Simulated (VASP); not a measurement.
# Si15N (a cell with a defect) in VASP: electric field gradients with HSE06

Aim: the electric field gradients of Si15N (a cell with a defect) with HSE06.

All numbers are computed with VASP 6.6.1; they aren't measurements. Logs are shortened: lines on timing, memory, paths and dates and some standing lists are left out, and cuts for length are marked.

### Step 1. The cell of the first run

The cell holds a defect, 32 atoms: a = 9.474 Å, b = 9.474 Å, c = 9.474 Å, α = 109.47°, β = 109.47°, γ = 109.47°.

### Step 2. Electric field gradients, HSE06, collinear spin

POSCAR reads:

```
Si15N
1.0
   -5.4697269702      5.4697269702      5.4697269702
    5.4697269702     -5.4697269702      5.4697269702
    5.4697269702      5.4697269702     -5.4697269702
Si N
30 2
Direct
    0.0048368586      0.0129808363      0.2536700808
    0.0046248503      0.2515065255      0.0144826611
   -0.0032698721      0.4970229208      0.7465476223
    0.0007018447      0.7492393631      0.4996384897
    0.2486589678     -0.0020691228      0.0007137101
    0.2506569153      0.2591191841      0.7457101101
    0.2515009425      0.7439334306      0.2605975711
    0.4905748859     -0.0170291651      0.7388637122
    0.5140062908      0.2902706961      0.4997129940
    0.5153324637      0.4977200701      0.2929457782
    0.4898503364      0.7367662950     -0.0150733267
    0.7491784978     -0.0018654992      0.4996515883
    0.7498406216      0.2502729587      0.2529681924
    0.7473756065      0.4967464419     -0.0012924803
    0.7223889556      0.7044670357      0.7066173424
    0.0003079311      0.0003364655      0.4997865279
    0.0270726359      0.2939441624      0.2928652124
    0.0020885585      0.5017792662      0.0008199712
   -0.0002868753      0.7482660699      0.7465167798
    0.2589344036      0.0155233628      0.2605202258
    0.2597237068      0.2616936221      0.0145359413
    0.2342222676      0.5007794277      0.7065712741
    0.2354898980      0.7080898232      0.4996386719
    0.5010025907      0.0005574760     -0.0012429701
    0.4980443819      0.2545076494      0.7388714490
    0.4987315482      0.7394095496      0.2537461783
    0.7448465039     -0.0145954388      0.7457578279
    0.7487819082      0.2492265340      0.4997691908
    0.7528100041      0.5014745849      0.2529317286
    0.7447455251      0.7469215807     -0.0150290565
    0.1852636452      0.5006728429      0.4997463472
    0.5642407608      0.4978568183      0.4996795552
```

INCAR.step1 reads:

```
SYSTEM = Si15N
  PREC = Accurate
  ENCUT = 520
  ISMEAR = -1
  SIGMA = 0.01
  LREAL = .FALSE.
  LASPH = .TRUE.
  NELM = 200
  ALGO = Normal
  ISIF = 2
  LWAVE = .TRUE.
  LCHARG = .FALSE.
  ISPIN = 2
  MAGMOM = 0.04 0.04 0.05 0.03 0.03 0.04 0.03 0.03 0.01 0.02 0.04 0.01 0.05 0.03 0.02 0.01 0.02 0.03 0.05 0.03 0.04 0.02 0.01 0.03 0.03 0.04 0.04 0.03 0.05 0.04 0.08 0.08
  LORBIT = 11
  NUPDOWN = 2.0
  GGA = PE
  EDIFF = 1E-5
  NELECT = 128.0
  NBANDS = 91
  GGA_COMPAT = .FALSE.
```

INCAR.step2 reads:

```
SYSTEM = Si15N
  PREC = Accurate
  ENCUT = 520
  EDIFF = 1E-8
  ISMEAR = -1
  SIGMA = 0.01
  LREAL = .FALSE.
  LASPH = .TRUE.
  NELM = 200
  ALGO = Normal
  ISIF = 2
  LWAVE = .FALSE.
  LCHARG = .FALSE.
  ISPIN = 2
  MAGMOM = 0.04 0.04 0.05 0.03 0.03 0.04 0.03 0.03 0.01 0.02 0.04 0.01 0.05 0.03 0.02 0.01 0.02 0.03 0.05 0.03 0.04 0.02 0.01 0.03 0.03 0.04 0.04 0.03 0.05 0.04 0.08 0.08
  LORBIT = 11
  NUPDOWN = 2.0
  GGA = PE
  LHFCALC = .TRUE.
  HFSCREEN = 0.2079
  PRECFOCK = Fast
  LEFG = .TRUE.
  ISTART = 1
  NELECT = 128.0
  NBANDS = 91
  GGA_COMPAT = .FALSE.
```

KPOINTS reads:

```
Automatic mesh
0
Gamma
  1 1 1
  0.25 0.25 0.25
```

Potentials or basis: VASP PAW PBE potentials, release 64 (Si, N).

Launch:

```
> cat potpaw_PBE.64/Si/POTCAR potpaw_PBE.64/N/POTCAR > POTCAR
> cp INCAR.step1 INCAR
> mpirun -np 1 vasp_std > vasp.out
> cp INCAR.step2 INCAR
> mpirun -np 1 vasp_std > vasp.out
```

OUTCAR:

```text
SYSTEM = Si15N
   PREC = Accurate
   ENCUT = 520
   EDIFF = 1E-8
   ISMEAR = -1
   LREAL = .FALSE.
   LASPH = .TRUE.
   NELM = 200
   ISIF = 2
   ISPIN = 2
   LORBIT = 11
   NUPDOWN = 2.0
   GGA = PE
   LHFCALC = .TRUE.
   HFSCREEN = 0.2079
   PRECFOCK = Fast
   ISTART = 1
   NELECT = 128.0

 ion  position               nearest neighbor table
   1  0.005  0.013  0.254-  20 2.38  16 2.39  17 2.49  30 2.51
   2  0.005  0.252  0.014-  21 2.39  18 2.42  17 2.45  27 2.51
   3  0.997  0.497  0.747-  28 2.34  19 2.37  18 2.38  22 2.39
   4  0.001  0.749  0.500-  29 2.34  19 2.35  16 2.38  23 2.38
   5  0.249  0.998  0.001-  20 2.38  19 2.38  24 2.39  21 2.42
   6  0.251  0.259  0.746-  25 2.38  16 2.39  22 2.48  21 2.51
[... 22 lines left out ...]
  29  0.753  0.501  0.253-   4 2.34  13 2.37  14 2.38  10 2.39
  30  0.745  0.747  0.985-  11 2.38  14 2.42  15 2.45   1 2.51
  31  0.185  0.501  0.500-  22 1.86  17 1.86  23 1.86
  32  0.564  0.498  0.500-  10 1.86  15 1.86   9 1.86

  LATTYP: Found a body centered cubic cell.
 ALAT       =    10.9394539404

  Lattice vectors:

 A1 = (  -5.4697269702,   5.4697269702,   5.4697269702)
 A2 = (   5.4697269702,  -5.4697269702,   5.4697269702)
 A3 = (   5.4697269702,   5.4697269702,  -5.4697269702)

Analysis of symmetry for initial positions (statically):
=====================================================================
 Subroutine PRICEL returns:
 Original cell was already a primitive cell.

 Routine SETGRP: Setting up the symmetry group for a
 body centered cubic supercell.

 Subroutine GETGRP returns: Found  1 space group operations
 (whereof  1 operations were pure point group operations)
 out of a pool of 48 trial point group operations.

The static configuration has the point symmetry C_1 .

Analysis of symmetry for dynamics (positions and initial velocities):
=====================================================================
 Subroutine PRICEL returns:
 Original cell was already a primitive cell.

 Routine SETGRP: Setting up the symmetry group for a
 body centered cubic supercell.

 Subroutine GETGRP returns: Found  1 space group operations
 (whereof  1 operations were pure point group operations)
 out of a pool of 48 trial point group operations.

The dynamic configuration has the point symmetry C_1 .

Analysis of structural, dynamic, and magnetic symmetry:
=====================================================================
 Subroutine PRICEL returns:
 Original cell was already a primitive cell.

 Routine SETGRP: Setting up the symmetry group for a
 body centered cubic supercell.

 Subroutine GETGRP returns: Found  1 space group operations
 (whereof  1 operations were pure point group operations)
 out of a pool of 48 trial point group operations.

The overall configuration has the point symmetry C_1 .

 Subroutine INISYM returns: Found  1 space group operations
 (whereof  1 operations are pure point group operations),
 and found     1 'primitive' translations

----------------------------------------------------------------------------------------

                                     Primitive cell

  volume of cell :     654.5713

  direct lattice vectors                    reciprocal lattice vectors
    -5.469726970  5.469726970  5.469726970     0.000000000  0.091412241  0.091412241
     5.469726970 -5.469726970  5.469726970     0.091412241  0.000000000  0.091412241
     5.469726970  5.469726970 -5.469726970     0.091412241  0.091412241  0.000000000

  length of vectors
     9.473845016  9.473845016  9.473845016     0.129276431  0.129276431  0.129276431

  position of ions in fractional coordinates (direct lattice)
     0.004836859  0.012980836  0.253670081
[... 156 lines left out ...]
 maximum number of plane-waves:     17604
 NGX is ok and might be reduce to    70
  NGX = 36; NGY = 36; NGZ = 36

 number of electron     127.9999998 magnetization       2.0000000

 Free energy of the ion-electron system (eV)
  ---------------------------------------------------
  ext. energy  EPLUGINS =         0.00000000
  ---------------------------------------------------
  free energy    TOTEN  =      -214.37159290 eV

  energy without entropy =     -214.37159290  energy(sigma->0) =     -214.37159290

 E-fermi :   4.6490     XC(G=0):  -7.6456

 val. band max:        4.4381969458   @ k =   0.2500   0.2500   0.2500
 cond. band min:       4.8586126499   @ k =   0.2500   0.2500   0.2500
 fundamental gap:      0.4204157041
 Fermi energy:         4.6512363637

 spin component 1

 k-point     1 :       0.2500    0.2500    0.2500
  band No.  band energies     occupation
      1     -12.9902      1.00000
      2     -12.9229      1.00000
      3      -7.1363      1.00000
      4      -7.1082      1.00000
      5      -6.9890      1.00000
      6      -6.3915      1.00000
[... 68 lines left out ...]
     75       7.4187      0.00000
     76       7.4595      0.00000
 Fermi energy:         4.6490466365

 spin component 2

 k-point     1 :       0.2500    0.2500    0.2500
  band No.  band energies     occupation
      1     -12.8488      1.00000
      2     -12.7807      1.00000
      3      -7.0312      1.00000
      4      -7.0295      1.00000
      5      -6.8877      1.00000
      6      -6.2807      1.00000
[... 68 lines left out ...]
     75       7.4762      0.00000
     76       7.4889      0.00000
 [bands above 76 left out]

------------------------ aborting loop because EDIFF is reached ----------------------------------------

  FORCE on cell =-STRESS in cart. coord.  units (eV):
  Direction    XX          YY          ZZ          XY          YZ          ZX
  --------------------------------------------------------------------------------------
  -------------------------------------------------------------------------------------
  Total      -49.4528535    -49.5320484    -43.0682047     -6.8214935     10.7816283    -10.8225865
  in kB     -121.0444836   -121.2383270   -105.4169421    -16.6967951     26.3899155    -26.4901680
  external PRESSURE =    -115.8999176 kB  Pullay stress =       0.0000000 kB

 VOLUME and BASIS-vectors are now :
 -----------------------------------------------------------------------------
  energy-cutoff  :      520.00
  volume of cell :      654.57
      direct lattice vectors                 reciprocal lattice vectors
    -5.469726970  5.469726970  5.469726970     0.000000000  0.091412241  0.091412241
     5.469726970 -5.469726970  5.469726970     0.091412241  0.000000000  0.091412241
     5.469726970  5.469726970 -5.469726970     0.091412241  0.091412241  0.000000000

 POSITION                                       TOTAL-FORCE (eV/Angst)
 -----------------------------------------------------------------------------------
      1.43205      1.34296     -1.29005         0.054612     -0.003241     -0.102237
      1.42959     -1.27116      1.32175         0.063378     -0.049108     -0.017256
      1.35015      6.81667      4.08701         0.044370     -0.046674     -0.092339
      6.82718     -1.36141      1.36909         0.025926     -0.018237     -0.041170
      4.10222     -4.09441      6.81460         0.049187     -0.052766     -0.062728
      4.12512      4.03254     -1.29049        -0.013923     -0.031375     -0.093516
[... 24 lines left out ...]
      4.45868      1.00827      1.01841         0.008124     -0.017256     -0.043485
      2.37001      3.09621      3.07627        -0.011846      0.027754      0.032326
 -----------------------------------------------------------------------------------
    total drift:                                0.000029     -0.000025     -0.000012

  FREE ENERGIE OF THE ION-ELECTRON SYSTEM (eV)
  ---------------------------------------------------
  free  energy   TOTEN  =      -214.3715928962 eV

  energy  without entropy=     -214.3715928958  energy(sigma->0) =     -214.37159290

 Electric field gradients (V/A^2)
---------------------------------------------------------------------
 ion       V_xx      V_yy      V_zz      V_xy      V_xz      V_yz
---------------------------------------------------------------------
   1       1.446     8.201    -9.647    -1.787    18.698     0.403
   2       1.153     1.779    -2.932     2.228     9.602    -0.946
   3       3.508     4.720    -8.228   -15.863    -5.550     0.945
   4      -0.197    -0.197     0.394    -4.850    -3.738     3.607
   5      -5.088     7.245    -2.157   -11.898     6.288    -2.967
   6       8.241     1.538    -9.780    -1.891    -0.939   -18.387
[... 24 lines left out ...]
  31       0.494     0.671    -1.166    26.823    26.561   -26.526
  32       0.519     0.633    -1.151    26.776    26.602   -26.522
---------------------------------------------------------------------

 Electric field gradients after diagonalization (V/A^2)
 (convention: |V_zz| > |V_xx| > |V_yy|)
----------------------------------------------------------------------
 ion       V_xx      V_yy      V_zz     asymmetry (V_yy - V_xx)/ V_zz
----------------------------------------------------------------------
   1      15.596     8.069   -23.665       0.318
   2       9.109     1.954   -11.063       0.647
   3     -13.946    -6.759    20.706       0.347
   4      -5.050    -3.086     8.136       0.241
   5     -13.736    -2.615    16.350       0.680
   6      15.251     8.219   -23.470       0.300
[... 24 lines left out ...]
  31      27.406    25.873   -53.279       0.029
  32      27.352    25.921   -53.273       0.027
----------------------------------------------------------------------

           NMR quadrupolar parameters

 Cq : quadrupolar parameter    Cq=e*Q*V_zz/h
 eta: asymmetry parameters     (V_yy - V_xx)/ V_zz
 Q  : nuclear electric quadrupole moment in mb (millibarn)
----------------------------------------------------------------------
 ion       Cq(MHz)       eta       Q (mb)
----------------------------------------------------------------------
   1      -0.057       0.318       1.000
   2      -0.027       0.647       1.000
   3       0.050       0.347       1.000
   4       0.020       0.241       1.000
   5       0.040       0.680       1.000
   6      -0.057       0.300       1.000
[... 24 lines left out ...]
  31      -0.129       0.029       1.000
  32      -0.129       0.027       1.000
----------------------------------------------------------------------

 total charge

# of ion       s       p       d       tot
------------------------------------------
    1        0.754   0.879   0.000   1.633
    2        0.755   0.875   0.000   1.630
    3        0.757   0.936   0.000   1.693
    4        0.753   0.951   0.000   1.704
    5        0.754   0.914   0.000   1.668
    6        0.754   0.879   0.000   1.633
[... 24 lines left out ...]
   31        1.215   2.511   0.000   3.726
   32        1.215   2.511   0.000   3.726
--------------------------------------------------
tot         24.922  31.860   0.000  56.782

 magnetization (x)

# of ion       s       p       d       tot
------------------------------------------
    1        0.001   0.028   0.000   0.029
    2        0.001   0.032   0.000   0.032
    3        0.001   0.042   0.000   0.043
    4        0.000   0.020   0.000   0.020
    5        0.000   0.024   0.000   0.024
    6        0.001   0.028   0.000   0.029
[... 24 lines left out ...]
   31        0.004   0.065   0.000   0.069
   32        0.004   0.065   0.000   0.069
--------------------------------------------------
tot          0.023   0.914   0.000   0.937
```

Run time: 59 min. Hardware: 1 thread of Intel Xeon 8259CL, shared host; peak memory 1.2 GiB.

Results:

```yaml
Free_energy: -214.3716 eV
Largest_force: 0.220 eV/Å
Net_moment: 2.00 μB per cell
Site_moments: Si +0.03, +0.04, +0.02, +0.01 (each value once); N +0.07 μB
Largest_electric_field_gradient_by_atom: Si -23.7, -11.1, +20.7, +8.1, +16.4, -23.5, +25.5, +27.4, +19.9, -10.9, -9.3, +20.4, +16.8, +20.0, +20.5, +25.6, -10.8, +20.2, +27.1, +16.3, +25.4, -23.6, +8.0, +20.8, -11.2 (each value once); N -53.3 V/Å²
Valence_electrons_inside_the_program's_atomic_spheres: Si 1.63, 1.69, 1.70, 1.67, 1.64, 1.59, 1.58, 1.68 (each value once); N 3.73
```

Forces in eV/Å, atoms in the order of the input:
```
Si   0.055 -0.003 -0.102
Si   0.063 -0.049 -0.017
Si   0.044 -0.047 -0.092
Si   0.026 -0.018 -0.041
Si   0.049 -0.053 -0.063
Si  -0.014 -0.031 -0.094
Si  -0.001 -0.053 -0.063
Si   0.046  0.008 -0.064
Si   0.073 -0.071  0.137
Si   0.087  0.122 -0.145
Si   0.056 -0.060 -0.025
Si   0.020 -0.015 -0.047
Si   0.045 -0.045 -0.098
Si   0.045 -0.047 -0.045
Si  -0.121 -0.102 -0.153
Si  -0.024  0.013  0.050
Si   0.117  0.101  0.157
Si  -0.053  0.045  0.046
Si  -0.049  0.048  0.097
Si  -0.054  0.002  0.063
Si  -0.046  0.054  0.019
Si  -0.086 -0.132  0.149
Si  -0.061  0.073 -0.133
Si  -0.050  0.047  0.062
Si   0.007  0.041  0.061
Si   0.000  0.045  0.099
Si  -0.041 -0.010  0.093
Si  -0.021  0.022  0.043
Si  -0.043  0.045  0.090
Si  -0.069  0.060  0.028
N    0.008 -0.017 -0.043
N   -0.012  0.028  0.032
```

Electric field gradients, principal values (V/Å²):
```csv
atom,least,middle,greatest (by size)
1 Si,8.069,15.596,-23.665
2 Si,1.954,9.109,-11.063
3 Si,-6.759,-13.946,20.706
4 Si,-3.086,-5.050,8.136
5 Si,-2.615,-13.736,16.350
6 Si,8.219,15.251,-23.470
7 Si,-6.153,-19.352,25.505
8 Si,-6.177,-19.289,25.466
9 Si,-12.610,-14.833,27.443
10 Si,-0.929,-19.017,19.946
11 Si,1.523,9.414,-10.936
12 Si,3.386,5.918,-9.304
13 Si,-6.659,-13.776,20.435
14 Si,-2.757,-13.996,16.753
15 Si,-0.680,-19.252,19.931
16 Si,3.377,5.947,-9.323
17 Si,-0.708,-19.278,19.986
18 Si,-2.756,-14.031,16.786
19 Si,-6.740,-13.786,20.526
20 Si,-6.254,-19.393,25.648
21 Si,1.486,9.292,-10.777
22 Si,-1.033,-19.121,20.154
23 Si,-12.564,-14.581,27.145
24 Si,-2.615,-13.734,16.349
25 Si,-6.131,-19.282,25.413
26 Si,8.165,15.412,-23.577
27 Si,8.132,15.343,-23.476
28 Si,-2.997,-4.955,7.953
29 Si,-6.780,-13.980,20.760
30 Si,1.946,9.257,-11.203
31 N,25.873,27.406,-53.279
32 N,25.921,27.352,-53.273
```

Caveat: the k points lie up to 0.81 Å⁻¹ apart, too coarse for converged energies, forces and pressures; the cell carries a net charge on a neutralising background, which shifts energy and pressure; the cell is charged against a uniform background, so pressure and absolute levels hang on convention; without QUAD_EFG the Cq values of the log hold for a quadrupole moment of 1 mb, not for the nuclei; the PAW data sets were made with another functional, which shifts forces and pressure a little; the total moment is fixed, so each spin has its own Fermi level and the state may be an excited one.
